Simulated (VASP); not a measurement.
# YZrF7 (P2_1) in VASP: electric field gradients with PBEsol

Aim: the electric field gradients of YZrF7 with PBEsol.

Everything below comes from runs of VASP 6.6.1. Logs are shortened: lines on timing, memory, paths and dates and some standing lists are left out, and cuts for length are marked.

### 1 The cell of the first run

It takes space group P2_1 (No. 4, monoclinic). The conventional cell has a = 6.030 Å, b = 5.700 Å, c = 8.198 Å, α = 90.00°, β = 102.60°, γ = 90.00°. Y (site symmetry 1) has 8 F at 2.17 to 2.35 Å within 2.9 Å. Within 2.7 Å of Zr (site symmetry 1) lie 6 F at 2.00 to 2.03 Å. F (site symmetry 1) has 2 Y at 2.17 to 2.21 Å and 7 F at 2.61 to 2.91 Å within 3.0 Å. Within 3.0 Å of F (site symmetry 1) lie 1 Zr at 2.02 Å and 1 Y at 2.24 Å and 8 F at 2.64 to 2.97 Å. Within 3.1 Å of F (site symmetry 1) lie 1 Zr at 2.03 Å and 1 Y at 2.27 Å and 8 F at 2.67 to 3.06 Å. F (site symmetry 1) has 1 Zr at 2.01 Å and 1 Y at 2.32 Å and 8 F at 2.62 to 3.06 Å within 3.1 Å. Within 2.9 Å of F (site symmetry 1) lie 1 Zr at 2.00 Å and 1 Y at 2.32 Å and 8 F at 2.64 to 2.88 Å. Within 3.0 Å of F (site symmetry 1) lie 1 Zr at 2.01 Å and 1 Y at 2.35 Å and 8 F at 2.67 to 2.90 Å.

### 2 Electric field gradients, PBEsol

Contents of INCAR:

```
  PREC = Accurate
  ENCUT = 520
  EDIFF = 1E-8
  ISMEAR = -1
  SIGMA = 0.02
  LREAL = Auto
  LASPH = True
  NELM = 100
  ALGO = Normal
  ISIF = 2
  LWAVE = False
  LCHARG = False
  GGA = PS
  LEFG = True
  NBANDS = 87
```

Contents of KPOINTS:

```
regular mesh
0
Gamma
  4 4 3
```

Contents of POSCAR:

```
YZrF7
1.0
    6.0298920175      0.0000000000      0.0000000000
    0.0000000000      5.7004483200      0.0000000000
   -1.7890648947      0.0000000000      8.0008906603
Y Zr F
2 2 14
Direct
    0.3451781100      0.8017244300      0.3138363800
    0.6548218900      0.3017244300      0.6861636200
    0.1878531300      0.7922371800      0.7745573300
    0.8121468700      0.2922371800      0.2254426700
    0.5419830300      0.6067227500      0.5231414700
    0.4580169700      0.1067227500      0.4768585300
    0.0727071000      0.0691094000      0.2302327000
    0.9272929000      0.5691094000      0.7697673000
    0.0488074600      0.5483288200      0.2408935800
    0.9511925400      0.0483288200      0.7591064200
    0.5440583600      0.5081861600      0.2112716400
    0.4559416400      0.0081861600      0.7887283600
    0.2438459800      0.8020281900      0.0246787400
    0.7561540200      0.3020281900      0.9753212600
    0.1341178100      0.7964535900      0.5232675500
    0.8658821900      0.2964535900      0.4767324500
    0.6201490900      0.9988474800      0.2166330400
    0.3798509100      0.4988474800      0.7833669600
```

Potentials or basis: VASP PAW PBE potentials, release 64 (Y_sv, Zr_sv, F).

Run with:

```sh
cat potpaw_PBE.64/Y_sv/POTCAR potpaw_PBE.64/Zr_sv/POTCAR potpaw_PBE.64/F/POTCAR > POTCAR
mpirun -np 1 vasp_std > vasp.out
```

OUTCAR:

```text
PREC = Accurate
   ENCUT = 520
   EDIFF = 1E-8
   ISMEAR = -1
   LREAL = Auto
   LASPH = True
   NELM = 100
   ISIF = 2
   GGA = PS

 ion  position               nearest neighbor table
   1  0.345  0.802  0.314-   5 2.17   6 2.21   7 2.24   9 2.27  17 2.29  13 2.32  11 2.32  15 2.35
                             3 4.09   2 4.29   2 4.29
   2  0.655  0.302  0.686-   6 2.17   5 2.21   8 2.24  10 2.27  18 2.29  14 2.32  12 2.32  16 2.35
                             4 4.09   1 4.29   1 4.29
   3  0.188  0.792  0.775-  13 2.00  15 2.01  12 2.01   8 2.02  10 2.03  18 2.03   1 4.09
   4  0.812  0.292  0.225-  14 2.00  16 2.01  11 2.01   7 2.02   9 2.03  17 2.03   2 4.09
   5  0.542  0.607  0.523-   1 2.17   2 2.21
   6  0.458  0.107  0.477-   2 2.17   1 2.21
   7  0.073  0.069  0.230-   4 2.02   1 2.24
   8  0.927  0.569  0.770-   3 2.02   2 2.24
   9  0.049  0.548  0.241-   4 2.03   1 2.27
  10  0.951  0.048  0.759-   3 2.03   2 2.27
  11  0.544  0.508  0.211-   4 2.01   1 2.32
  12  0.456  0.008  0.789-   3 2.01   2 2.32
  13  0.244  0.802  0.025-   3 2.00   1 2.32
  14  0.756  0.302  0.975-   4 2.00   2 2.32
  15  0.134  0.796  0.523-   3 2.01   1 2.35
  16  0.866  0.296  0.477-   4 2.01   2 2.35
  17  0.620  0.999  0.217-   4 2.03   1 2.29
  18  0.380  0.499  0.783-   3 2.03   2 2.29

  LATTYP: Found a simple monoclinic cell.
 ALAT       =     6.0298920175
 B/A-ratio  =     0.9453649093
 C/A-ratio  =     1.3596388993
 COS(beta)  =    -0.2182192093

  Lattice vectors:

 A1 = (   6.0298920175,   0.0000000000,   0.0000000000)
 A2 = (   0.0000000000,   5.7004483200,   0.0000000000)
 A3 = (  -1.7890648947,   0.0000000000,   8.0008906603)

Analysis of symmetry for initial positions (statically):
=====================================================================
 Subroutine PRICEL returns:
 Original cell was already a primitive cell.

 Routine SETGRP: Setting up the symmetry group for a
 simple monoclinic supercell.

 Subroutine GETGRP returns: Found  2 space group operations
 (whereof  1 operations were pure point group operations)
 out of a pool of  4 trial point group operations.

The static configuration has the point symmetry C_1 .
 The point group associated with its full space group is C_2 .

Analysis of symmetry for dynamics (positions and initial velocities):
=====================================================================
 Subroutine PRICEL returns:
 Original cell was already a primitive cell.

 Routine SETGRP: Setting up the symmetry group for a
 simple monoclinic supercell.

 Subroutine GETGRP returns: Found  2 space group operations
 (whereof  1 operations were pure point group operations)
 out of a pool of  4 trial point group operations.

The dynamic configuration has the point symmetry C_1 .
 The point group associated with its full space group is C_2 .

 Subroutine INISYM returns: Found  2 space group operations
 (whereof  1 operations are pure point group operations),
 and found     1 'primitive' translations

----------------------------------------------------------------------------------------

                                     Primitive cell

  volume of cell :     275.0153

  direct lattice vectors                    reciprocal lattice vectors
     6.029892017  0.000000000  0.000000000     0.165840449  0.000000000  0.037083287
     0.000000000  5.700448320  0.000000000     0.000000000  0.175424799  0.000000000
    -1.789064895  0.000000000  8.000890660     0.000000000  0.000000000  0.124986085

  length of vectors
     6.029892017  5.700448320  8.198475746     0.169935943  0.175424799  0.124986085

  position of ions in fractional coordinates (direct lattice)
     0.345178110  0.801724430  0.313836380
     0.654821890  0.301724430  0.686163620
     0.187853130  0.792237180  0.774557330
     0.812146870  0.292237180  0.225442670
     0.541983030  0.606722750  0.523141470
     0.458016970  0.106722750  0.476858530
[... 10 lines left out ...]
     0.620149090  0.998847480  0.216633040
[... 95 lines left out ...]
   NFREE  =      0    steps in history (QN), initial steepest desc. (CG)
   ISIF   =      2    stress and relaxation
   ISYM   =      2    0-nonsym 1-usesym 2-fastsym
   POTIM  = 0.5000    time-step for ionic-motion
   TEBEG  =    0.0;   TEEND  =   0.0 temperature during run
   PSTRESS=    0.0 pullay stress
   NELECT =     144.0000    total number of electrons
   NUPDOWN=      -1.0000    fix difference up-down
   EMIN   =  10.00;   EMAX   =-10.00  energy-range for DOS
   EFERMI =   0.00;   METHOD = LEGACY
   ISMEAR =    -1;   SIGMA  =   0.02  broadening in eV -4-tet -1-fermi 0-gaus
   EFERMI_NEDOS =   21; number of points for ismear=-14 and -15
   IALGO  =     38    algorithm
   IMIX   =      4    mixing-type and parameters
     AMIX     =   0.40;   BMIX     =  1.00
     AMIX_MAG =   1.60;   BMIX_MAG =  1.00
  volume/ion in A,a.u.               =      15.28       103.11
  Fermi-wavevector in a.u.,A,eV,Ry     =   1.319502  2.493497 23.688905  1.741085
  Thomas-Fermi vector in A             =   2.449395
   LORBIT       =      0    0 simple, 1 ext, 2 COOP (PROOUT), +10 PAW based schemes
   GGA     = PS    functional components
   LHFCALC =     F    Hartree Fock is set to
   AEXX    =    0.0000 exact exchange contribution
   IVDW    =     0    specifies the selected vdW correction
   LEPSILON=     F    determine dielectric tensor
   LRPA    =     F    only Hartree local field effects (RPA)
 non-spin polarized calculation
  energy-cutoff  :      520.00
  volume of cell :      275.02
 maximum number of plane-waves:      7426
 NGX is ok and might be reduce to    48
   NGX = 23   NGY = 21   NGZ = 31

 number of electron     143.9999976 magnetization

 Free energy of the ion-electron system (eV)
  ---------------------------------------------------
  ext. energy  EPLUGINS =         0.00000000
  ---------------------------------------------------
  free energy    TOTEN  =      -129.85117234 eV

  energy without entropy =     -129.85117234  energy(sigma->0) =     -129.85117234

 E-fermi :  -1.4333     XC(G=0):  -9.0186

 val. band max:       -1.8873092264   @ k =   0.5000   0.0000   0.3333
 cond. band min:       4.2946351978   @ k =   0.0000   0.0000   0.0000
 fundamental gap:      6.1819444242
 Fermi energy:        -1.4333306321

 k-point     1 :       0.0000    0.0000    0.0000
  band No.  band energies     occupation
      1     -48.4053      2.00000
      2     -48.4052      2.00000
      3     -40.3747      2.00000
      4     -40.3664      2.00000
      5     -27.0457      2.00000
      6     -27.0452      2.00000
[... 1816 lines left out ...]
     83       7.1988      0.00000
     84       7.1988      0.00000
 [bands above 84 left out]

------------------------ aborting loop because EDIFF is reached ----------------------------------------

  FORCE on cell =-STRESS in cart. coord.  units (eV):
  Direction    XX          YY          ZZ          XY          YZ          ZX
  --------------------------------------------------------------------------------------
  -------------------------------------------------------------------------------------
  Total       -1.4341506     -1.4420266     -1.7084157      0.0000000      0.0000000     -0.0226532
  in kB       -8.3550386     -8.4009221     -9.9528452      0.0000000      0.0000000     -0.1319723
  external PRESSURE =      -8.9029353 kB  Pullay stress =       0.0000000 kB

 VOLUME and BASIS-vectors are now :
 -----------------------------------------------------------------------------
  energy-cutoff  :      520.00
  volume of cell :      275.02
      direct lattice vectors                 reciprocal lattice vectors
     6.029892017  0.000000000  0.000000000     0.165840449  0.000000000  0.037083287
     0.000000000  5.700448320  0.000000000     0.000000000  0.175424799  0.000000000
    -1.789064895  0.000000000  8.000890660     0.000000000  0.000000000  0.124986085

 POSITION                                       TOTAL-FORCE (eV/Angst)
 -----------------------------------------------------------------------------------
      1.51991      4.57019      2.51097         0.021910      0.020664      0.079816
      2.72091      1.71996      5.48992        -0.021910      0.020664     -0.079816
     -0.25300      4.51611      6.19715         0.014934     -0.007495     -0.033739
      4.49383      1.66588      1.80374        -0.014934     -0.007495      0.033739
      2.33217      3.45859      4.18560        -0.032978     -0.043497     -0.032455
      1.90866      0.60837      3.81529         0.032978     -0.043497      0.032455
[... 10 lines left out ...]
      3.35186      5.69388      1.73326        -0.012021      0.063044      0.033983
      0.88897      2.84365      6.26763         0.012021      0.063044     -0.033983
 -----------------------------------------------------------------------------------
    total drift:                                0.000001     -0.005641     -0.000005

  FREE ENERGIE OF THE ION-ELECTRON SYSTEM (eV)
  ---------------------------------------------------
  free  energy   TOTEN  =      -129.8511723446 eV

  energy  without entropy=     -129.8511723445  energy(sigma->0) =     -129.85117234

 Electric field gradients (V/A^2)
---------------------------------------------------------------------
 ion       V_xx      V_yy      V_zz      V_xy      V_xz      V_yz
---------------------------------------------------------------------
   1      23.947     0.006   -23.953    14.996   -20.122    -1.484
   2      23.947     0.006   -23.953   -14.996   -20.122     1.484
   3      -0.246    17.882   -17.636   -10.642     3.050     1.469
   4      -0.246    17.882   -17.636    10.642     3.050    -1.469
   5     -21.885    14.955     6.930    -6.354    22.658   -40.139
   6     -21.885    14.955     6.930     6.354    22.658    40.139
[... 10 lines left out ...]
  17      15.502    12.502   -28.004    39.157    -6.482   -12.168
  18      15.502    12.502   -28.004   -39.157    -6.482    12.168
---------------------------------------------------------------------

 Electric field gradients after diagonalization (V/A^2)
 (convention: |V_zz| > |V_xx| > |V_yy|)
----------------------------------------------------------------------
 ion       V_xx      V_yy      V_zz     asymmetry (V_yy - V_xx)/ V_zz
----------------------------------------------------------------------
   1     -31.776    -5.285    37.061       0.715
   2     -31.776    -5.285    37.061       0.715
   3     -18.495    -4.302    22.797       0.623
   4     -18.495    -4.302    22.797       0.623
   5     -40.440   -16.025    56.465       0.432
   6     -40.440   -16.025    56.465       0.432
[... 10 lines left out ...]
  17     -32.503   -22.754    55.257       0.176
  18     -32.503   -22.754    55.257       0.176
----------------------------------------------------------------------

           NMR quadrupolar parameters

 Cq : quadrupolar parameter    Cq=e*Q*V_zz/h
 eta: asymmetry parameters     (V_yy - V_xx)/ V_zz
 Q  : nuclear electric quadrupole moment in mb (millibarn)
----------------------------------------------------------------------
 ion       Cq(MHz)       eta       Q (mb)
----------------------------------------------------------------------
   1       0.090       0.715       1.000
   2       0.090       0.715       1.000
   3       0.055       0.623       1.000
   4       0.055       0.623       1.000
   5       0.137       0.432       1.000
   6       0.137       0.432       1.000
[... 10 lines left out ...]
  17       0.134       0.176       1.000
  18       0.134       0.176       1.000
----------------------------------------------------------------------
```

It took 22 min on 1 thread of AMD EPYC 7R43 (Zen 3), shared host; peak memory 0.51 GiB.

What came out:

| Item | Value |
| --- | --- |
| Free energy | -129.8512 eV |
| Pressure | -0.9 GPa |
| Largest force | 0.100 eV/Å |
| Band gap on the k mesh | 6.18 eV (least direct gap 6.20 eV) |
| Largest electric field gradient by atom | Y +37.1; Zr +22.8; F +56.5, +56.3, +58.6, +52.1, +47.8, +55.3 (each value once) V/Å² |

Forces on the atoms (eV/Å):
```
Y    0.022  0.021  0.080
Y   -0.022  0.021 -0.080
Zr   0.015 -0.007 -0.034
Zr  -0.015 -0.007  0.034
F   -0.033 -0.043 -0.032
F    0.033 -0.043  0.032
F   -0.022 -0.009  0.031
F    0.022 -0.009 -0.031
F   -0.012 -0.031  0.018
F    0.012 -0.031 -0.018
F    0.072 -0.004  0.033
F   -0.072 -0.004 -0.033
F    0.024  0.002 -0.031
F   -0.024  0.002  0.031
F    0.056  0.009  0.082
F   -0.056  0.009 -0.082
F   -0.012  0.063  0.034
F    0.012  0.063 -0.034
```

Levels at points of the mesh, in eV from the valence-band top:
```tsv
k point	band 68	band 69	band 70	band 71	band 72	band 73	band 74	band 75	band 76	band 77
(0.00, 0.00, 0.00)	-0.51	-0.45	-0.15	-0.13	-0.02	6.18	6.20	6.39	6.43	6.54
(0.50, 0.00, 0.00)	-0.57	-0.45	-0.25	-0.19	0.00	6.30	6.39	6.44	6.45	6.48
(0.00, 0.50, 0.00)	-0.66	-0.45	-0.45	-0.13	-0.13	6.36	6.36	6.45	6.45	6.49
(0.50, 0.50, 0.00)	-0.55	-0.40	-0.40	-0.11	-0.11	6.41	6.41	6.48	6.48	6.55
```

Electric field gradients, principal values (V/Å²):
```csv
atom,least,middle,greatest (by size)
1 Y,-5.285,-31.776,37.061
2 Y,-5.285,-31.776,37.061
3 Zr,-4.302,-18.495,22.797
4 Zr,-4.302,-18.495,22.797
5 F,-16.025,-40.440,56.465
6 F,-16.025,-40.440,56.465
7 F,-24.159,-32.130,56.289
8 F,-24.159,-32.130,56.289
9 F,-22.626,-35.950,58.576
10 F,-22.626,-35.950,58.576
11 F,-15.238,-36.816,52.054
12 F,-15.238,-36.816,52.054
13 F,-26.386,-30.118,56.504
14 F,-26.386,-30.118,56.504
15 F,-19.682,-28.086,47.768
16 F,-19.682,-28.086,47.768
17 F,-22.754,-32.503,55.257
18 F,-22.754,-32.503,55.257
```

Caveat: without QUAD_EFG the Cq values of the log hold for a quadrupole moment of 1 mb, not for the nuclei; the PAW data sets were made with another functional, which shifts forces and pressure a little; an odd mesh through Γ misses points on the zone boundary, where band edges can lie.
